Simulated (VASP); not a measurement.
# Al8HC in VASP: notebook

Runs on Al8HC. Level: PBEsol. Tasks: single point.

Program: VASP 6.6.1. These are calculated values, not measurements. Logs are shortened: lines on timing, memory, paths and dates and some standing lists are left out, and cuts for length are marked.

### 1 The cell of the first run

The cell holds a slab with vacuum, 10 atoms: a = 2.836 Å, b = 2.836 Å, c = 36.414 Å, α = 90.00°, β = 90.00°, γ = 120.00°.

### 2 Single point, PBEsol

INCAR

```
SYSTEM = Al8HC
  ALGO = Normal
  DIPOL = 0.5 0.5 0.514
  EDIFF = 1E-6
  ENCUT = 520
  GGA = PS
  IDIPOL = 3
  ISIF = 2
  ISMEAR = 0
  LASPH = .True.
  LCHARG = .False.
  LDIPOL = .True.
  LREAL = .False.
  LWAVE = .False.
  NBANDS = 26
  NELM = 100
  PREC = Accurate
  SIGMA = 0.1
```

KPOINTS

```
k-points
0
Gamma
  12 12 1
  0 0 0
```

POSCAR

```
Al8HC
1.0
    2.8362844922      0.0000000000      0.0000000000
   -1.4181422461      2.4562944226      0.0000000000
    0.0000000000      0.0000000000     36.4137615421
Al C H
8 1 1
Direct
    0.3333333333      0.6666666667      0.2334282327
    0.0000000000      0.0000000000      0.2974297877
    0.6666666667      0.3333333333      0.3614313427
    0.0000000000      0.0000000000      0.4254328977
    0.3333333333      0.6666666667      0.4882952739
    0.0000000000      0.0000000000      0.5513821270
    0.6666666667      0.3333333333      0.6148947633
    0.0000000000      0.0000000000      0.6769302344
    0.0000000000      0.0000000000      0.7290055472
    0.0000000000      0.0000000000      0.7591486385
```

Potentials or basis: VASP PAW PBE potentials, release 64 (Al, C, H).

Run with:

```sh
$ cat potpaw_PBE.64/Al/POTCAR potpaw_PBE.64/C/POTCAR potpaw_PBE.64/H/POTCAR > POTCAR
$ mpirun -np 1 vasp_std > vasp.out
```

OUTCAR:

```text
SYSTEM = Al8HC
   EDIFF = 1E-6
   ENCUT = 520
   GGA = PS
   ISIF = 2
   ISMEAR = 0
   LASPH = .True.
   LREAL = .False.
   NELM = 100
   PREC = Accurate

 ion  position               nearest neighbor table
   1  0.333  0.667  0.233-   2 2.85   2 2.85   2 2.85
   2  0.000  0.000  0.297-   1 2.85   3 2.85   1 2.85   3 2.85   1 2.85   3 2.85
   3  0.667  0.333  0.361-   4 2.85   2 2.85   4 2.85   2 2.85   4 2.85   2 2.85
   4  0.000  0.000  0.425-   5 2.81   5 2.81   5 2.81   3 2.85   3 2.85   3 2.85
   5  0.333  0.667  0.488-   4 2.81   4 2.81   4 2.81   6 2.82   6 2.82   6 2.82
   6  0.000  0.000  0.551-   5 2.82   5 2.82   5 2.82   7 2.83   7 2.83   7 2.83
   7  0.667  0.333  0.615-   8 2.79   8 2.79   8 2.79   6 2.83   6 2.83   6 2.83
   8  0.000  0.000  0.677-   9 1.90   7 2.79   7 2.79   7 2.79
   9  0.000  0.000  0.729-  10 1.10   8 1.90
  10  0.000  0.000  0.759-   9 1.10

  LATTYP: Found a hexagonal cell.
 ALAT       =     2.8362844922
 C/A-ratio  =    12.8385433980

  Lattice vectors:

 A1 = (   2.8362844922,   0.0000000000,   0.0000000000)
 A2 = (  -1.4181422461,   2.4562944226,   0.0000000000)
 A3 = (   0.0000000000,   0.0000000000,  36.4137615421)

Analysis of symmetry for initial positions (statically):
=====================================================================
 Subroutine PRICEL returns:
 Original cell was already a primitive cell.

 Routine SETGRP: Setting up the symmetry group for a
 hexagonal supercell.

 Subroutine GETGRP returns: Found  6 space group operations
 (whereof  6 operations were pure point group operations)
 out of a pool of 24 trial point group operations.

The static configuration has the point symmetry C_3v.

Analysis of symmetry for dynamics (positions and initial velocities):
=====================================================================
 Subroutine PRICEL returns:
 Original cell was already a primitive cell.

 Routine SETGRP: Setting up the symmetry group for a
 hexagonal supercell.

 Subroutine GETGRP returns: Found  6 space group operations
 (whereof  6 operations were pure point group operations)
 out of a pool of 24 trial point group operations.

The dynamic configuration has the point symmetry C_3v.

 Subroutine INISYM returns: Found  6 space group operations
 (whereof  6 operations are pure point group operations),
 and found     1 'primitive' translations

----------------------------------------------------------------------------------------

                                     Primitive cell

  volume of cell :     253.6856

  direct lattice vectors                    reciprocal lattice vectors
     2.836284492  0.000000000  0.000000000     0.352573941  0.203558659  0.000000000
    -1.418142246  2.456294423  0.000000000     0.000000000  0.407117319  0.000000000
     0.000000000  0.000000000 36.413761542     0.000000000  0.000000000  0.027462145

  length of vectors
     2.836284492  2.836284492 36.413761542     0.407117319  0.407117319  0.027462145

  position of ions in fractional coordinates (direct lattice)
     0.333333333  0.666666667  0.233428233
     0.000000000  0.000000000  0.297429788
     0.666666667  0.333333333  0.361431343
     0.000000000  0.000000000  0.425432898
     0.333333333  0.666666667  0.488295274
     0.000000000  0.000000000  0.551382127
     0.666666667  0.333333333  0.614894763
     0.000000000  0.000000000  0.676930234
     0.000000000  0.000000000  0.729005547
     0.000000000  0.000000000  0.759148639

  ion indices of the primitive-cell ions
   primitive index   ion index
                 1           1
                 2           2
                 3           3
                 4           4
                 5           5
                 6           6
                 7           7
                 8           8
                 9           9
                10          10

----------------------------------------------------------------------------------------

 KPOINTS: k-points

Automatic generation of k-mesh.
 Grid dimensions read from file:
 generate k-points for:   12   12    1

 Generating k-lattice:

  Cartesian coordinates                     Fractional coordinates (reciprocal lattice)
     0.029381162  0.016963222  0.000000000     0.083333333  0.000000000  0.000000000
     0.000000000  0.033926443  0.000000000     0.000000000  0.083333333  0.000000000
     0.000000000  0.000000000  0.027462145     0.000000000  0.000000000  1.000000000

  Length of vectors
     0.033926443  0.033926443  0.027462145

  Shift w.r.t. Gamma in fractional coordinates (k-lattice)
     0.000000000  0.000000000  0.000000000

 Subroutine IBZKPT returns following result:
 ===========================================

 Found     19 irreducible k-points:

 Following reciprocal coordinates:
            Coordinates               Weight
  0.000000  0.000000  0.000000      1.000000
  0.083333 -0.000000  0.000000      6.000000
  0.166667 -0.000000  0.000000      6.000000
  0.250000 -0.000000  0.000000      6.000000
  0.333333  0.000000  0.000000      6.000000
  0.416667  0.000000  0.000000      6.000000
[... 11 lines left out ...]
  0.333333  0.250000  0.000000     12.000000
  0.333333  0.333333  0.000000      2.000000
   k-points           NKPTS =     19   k-points in BZ     NKDIM =     19   number of bands    NBANDS=     26
   number of dos      NEDOS =    301   number of ions     NIONS =     10
   total plane-waves  NPLWV = 161280
   dimension x,y,z NGX =    24 NGY =   24 NGZ =  280
   dimension x,y,z NGXF=    48 NGYF=   48 NGZF=  560
   ions per type =               8   1   1
   NGX,Y,Z   is equivalent  to a cutoff of  14.07, 14.07, 12.78 a.u.
   NGXF,Y,Z  is equivalent  to a cutoff of  28.13, 28.13, 25.57 a.u.
 SYSTEM =  Al8HC
   PREC   = accura    normal or accurate (medium, high low for compatibility)
   ISTART =      0    job   : 0-new  1-cont  2-samecut
   ICHARG =      2    charge: 1-file 2-atom 10-const
   ISPIN  =      1    spin polarized calculation?
   LNONCOLLINEAR =      F non collinear calculations
   LSORBIT =      F    spin-orbit coupling
   LASPH  =      T    aspherical Exc in radial PAW
   ENCUT  =  520.0 eV  38.22 Ry    6.18 a.u.   5.27  5.27 67.71*2*pi/ulx,y,z
   NELM   =    100;   NELMIN=  2; NELMDL= -5     # of ELM steps
   EDIFF  = 0.1E-05   stopping-criterion for ELM
   LREAL  =      F    real-space projection
   EDIFFG = 0.1E-04   stopping-criterion for IOM
   NSW    =      0    number of steps for IOM
   IBRION =     -1    ionic relax: 0-MD 1-quasi-New 2-CG
   NFREE  =      0    steps in history (QN), initial steepest desc. (CG)
   ISIF   =      2    stress and relaxation
   ISYM   =      2    0-nonsym 1-usesym 2-fastsym
   POTIM  = 0.5000    time-step for ionic-motion
   TEBEG  =    0.0;   TEEND  =   0.0 temperature during run
   PSTRESS=    0.0 pullay stress
   NELECT =      29.0000    total number of electrons
   NUPDOWN=      -1.0000    fix difference up-down
   EMIN   =  10.00;   EMAX   =-10.00  energy-range for DOS
   EFERMI =   0.00;   METHOD = LEGACY
   ISMEAR =     0;   SIGMA  =   0.10  broadening in eV -4-tet -1-fermi 0-gaus
   EFERMI_NEDOS =   21; number of points for ismear=-14 and -15
   IALGO  =     38    algorithm
   IMIX   =      4    mixing-type and parameters
     AMIX     =   0.40;   BMIX     =  1.00
     AMIX_MAG =   1.60;   BMIX_MAG =  1.00
  volume/ion in A,a.u.               =      25.37       171.20
  Fermi-wavevector in a.u.,A,eV,Ry     =   0.794527  1.501439  8.589003  0.631274
  Thomas-Fermi vector in A             =   1.900677
   LORBIT       =      0    0 simple, 1 ext, 2 COOP (PROOUT), +10 PAW based schemes
   GGA     = PS    functional components
   LHFCALC =     F    Hartree Fock is set to
   AEXX    =    0.0000 exact exchange contribution
   IVDW    =     0    specifies the selected vdW correction
   LEPSILON=     F    determine dielectric tensor
   LRPA    =     F    only Hartree local field effects (RPA)
 non-spin polarized calculation
 Gauss-broadening in eV      SIGMA  =   0.10
  energy-cutoff  :      520.00
  volume of cell :      253.69
 maximum number of plane-waves:      6876
 NGX is ok and might be reduce to    24
   NGX = 11   NGY = 11   NGZ =135

 dipolmoment           0.000000      0.000000      0.772981 electrons x Angstroem

 number of electron      29.0000000 magnetization

 dipolmoment           0.000000      0.000000     -0.033874 electrons x Angstroem

 Free energy of the ion-electron system (eV)
  ---------------------------------------------------
  ext. energy  EPLUGINS =         0.00000000
  ---------------------------------------------------
  free energy    TOTEN  =       -41.65929003 eV

  energy without entropy =      -41.63557673  energy(sigma->0) =      -41.64743338

 E-fermi :   2.7254     XC(G=0):  -6.2955

 val. band max:        2.6973452675   @ k =   0.2500   0.1667   0.0000
 cond. band min:       2.7308326590   @ k =   0.3333   0.1667   0.0000
 fundamental gap:      0.0334873915
 Fermi energy:         2.7253727168

 k-point     1 :       0.0000    0.0000    0.0000
  band No.  band energies     occupation
      1     -10.1968      2.00000
      2      -8.4575      2.00000
      3      -8.1353      2.00000
      4      -7.6774      2.00000
      5      -7.0023      2.00000
      6      -6.1930      2.00000
[... 18 lines left out ...]
     25      11.2025      0.00000
     26      12.5802      0.00000

 k-point     2 :       0.0833   -0.0000    0.0000
  band No.  band energies     occupation
      1     -10.0834      2.00000
      2      -8.2881      2.00000
      3      -7.9669      2.00000
      4      -7.5108      2.00000
      5      -6.8378      2.00000
      6      -6.0324      2.00000
[... 18 lines left out ...]
     25      10.9732      0.00000
     26      11.1800      0.00000

 k-point     3 :       0.1667   -0.0000    0.0000
  band No.  band energies     occupation
      1      -9.7541      2.00000
      2      -7.7809      2.00000
      3      -7.4632      2.00000
      4      -7.0127      2.00000
      5      -6.3467      2.00000
      6      -5.5548      2.00000
[... 18 lines left out ...]
     25       9.1643      0.00000
     26       9.3785      0.00000

 k-point     4 :       0.2500   -0.0000    0.0000
  band No.  band energies     occupation
      1      -9.2470      2.00000
      2      -6.9402      2.00000
      3      -6.6286      2.00000
      4      -6.1887      2.00000
      5      -5.5378      2.00000
      6      -4.7755      2.00000
[... 18 lines left out ...]
     25       8.0260      0.00000
     26       8.6609      0.00000
[... 351 lines left out ...]
      1      -7.9547      2.00000
      2      -3.9690      2.00000
      3      -3.7043      2.00000
      4      -3.3454      2.00000
      5      -2.8342      2.00000
      6      -2.2239      2.00000
[... 18 lines left out ...]
     25       5.3843      0.00000
     26       5.9270      0.00000

 k-point    18 :       0.3333    0.2500    0.0000
  band No.  band energies     occupation
      1      -7.6577      2.00000
      2      -2.5694      2.00000
      3      -2.2633      2.00000
      4      -1.9364      2.00000
      5      -1.4979      2.00000
      6      -0.9456      2.00000
[... 18 lines left out ...]
     25       5.1059      0.00000
     26       5.4182      0.00000

 k-point    19 :       0.3333    0.3333    0.0000
  band No.  band energies     occupation
      1      -7.5526      2.00000
      2      -2.1933      2.00000
      3      -0.6298      2.00000
      4      -0.5559      2.00000
      5      -0.5332      2.00000
      6      -0.3466      2.00000
[... 18 lines left out ...]
     25       4.4888      0.00000
     26       5.4834      0.00000

------------------------ aborting loop because EDIFF is reached ----------------------------------------

 vacuum level on the upper side and lower side of the slab       (xc-potential included)        -0.629         0.260

  FORCE on cell =-STRESS in cart. coord.  units (eV):
  Direction    XX          YY          ZZ          XY          YZ          ZX
  --------------------------------------------------------------------------------------
  -------------------------------------------------------------------------------------
  Total       -1.0780277     -1.0780277     -0.1219819      0.0000000      0.0000000      0.0000000
  in kB       -6.8083953     -6.8083953     -0.7703891      0.0000000      0.0000000      0.0000000
  external PRESSURE =      -4.7957266 kB  Pullay stress =       0.0000000 kB

 VOLUME and BASIS-vectors are now :
 -----------------------------------------------------------------------------
  energy-cutoff  :      520.00
  volume of cell :      253.69
      direct lattice vectors                 reciprocal lattice vectors
     2.836284492  0.000000000  0.000000000     0.352573941  0.203558659  0.000000000
    -1.418142246  2.456294423  0.000000000     0.000000000  0.407117319  0.000000000
     0.000000000  0.000000000 36.413761542     0.000000000  0.000000000  0.027462145

 POSITION                                       TOTAL-FORCE (eV/Angst)
 -----------------------------------------------------------------------------------
     -0.00000      1.63753      8.50000        -0.000000     -0.000000      0.022780
      0.00000      0.00000     10.83054        -0.000000     -0.000000      0.032791
      1.41814      0.81876     13.16107        -0.000000      0.000000     -0.028790
      0.00000      0.00000     15.49161        -0.000000      0.000000     -0.024129
     -0.00000      1.63753     17.78067        -0.000000      0.000000     -0.025770
      0.00000      0.00000     20.07790         0.000000      0.000000      0.027455
      1.41814      0.81876     22.39063        -0.000000     -0.000000     -0.013883
      0.00000      0.00000     24.64958        -0.000000     -0.000000     -0.019393
      0.00000      0.00000     26.54583         0.000000     -0.000000      0.004139
      0.00000      0.00000     27.64346        -0.000000     -0.000000      0.024800
 -----------------------------------------------------------------------------------
    total drift:                                0.000000     -0.000000      0.000179

  FREE ENERGIE OF THE ION-ELECTRON SYSTEM (eV)
  ---------------------------------------------------
  free  energy   TOTEN  =       -41.6592900283 eV

  energy  without entropy=      -41.6355767300  energy(sigma->0) =      -41.64743338

 vacuum level on the upper side and lower side of the slab         5.716         6.605
```

Run time: 2.7 min. Hardware: 1 thread of Intel Xeon 6975P-C (Granite Rapids), shared host; peak memory 0.45 GiB.

What came out:

* Free energy: -41.6593 eV
* Largest force: 0.033 eV/Å

Forces in eV/Å, atoms in the order of the input:
```
Al   0.000  0.000  0.023
Al   0.000  0.000  0.033
Al   0.000  0.000 -0.029
Al   0.000  0.000 -0.024
Al   0.000  0.000 -0.026
Al   0.000  0.000  0.027
Al   0.000  0.000 -0.014
Al   0.000  0.000 -0.019
C    0.000  0.000  0.004
H    0.000  0.000  0.025
```

Caveat: the PAW data sets were made with another functional, which shifts forces and pressure a little.

[end of part 1 of 2]
